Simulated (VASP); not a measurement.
Os4Ru3, 7 atoms in the cell. The cell holds a slab with vacuum, 7 atoms: a = 2.727 Å, b = 2.727 Å, c = 27.901 Å, α = 90.00°, β = 90.00°, γ = 120.00°. 

* Program: VASP 6.6.1
* Task: relaxation of the atoms
* Functional: revPBE
* Dispersion: D4
* Potentials or basis: VASP PAW PBE potentials, release 64 (Os, Ru_pv)
* Cutoff: 520 eV
* k mesh: 8 × 8 × 1
* Occupations: fermi-dirac, width 0.05 eV
* Spin: no spin polarisation
* Dipole correction: yes
* Atoms held fixed (from 0): [0, 4, 1]
* Further INCAR settings: ALGO = Normal; EDIFF = 1e-07; IBRION = 2; EDIFFG = -0.01; NSW = 60

Potentials or basis: VASP PAW PBE potentials, release 64 (Os, Ru_pv).

Command:

```console
$ cat potpaw_PBE.64/Os/POTCAR potpaw_PBE.64/Ru_pv/POTCAR > POTCAR
$ mpirun -np 1 vasp_std > vasp.out
```

Hardware: 1 thread of Intel(R) Xeon(R) Platinum 8488C (Sapphire Rapids), on a shared host.

**Question.** Estimate the wall time of this run.

**Answer.** Run time: 21 min on 1 thread of Intel(R) Xeon(R) Platinum 8488C (Sapphire Rapids), with other jobs on the host, peak memory 0.32 GiB. Counts: scf iterations 220, k points 10, ion steps 15.
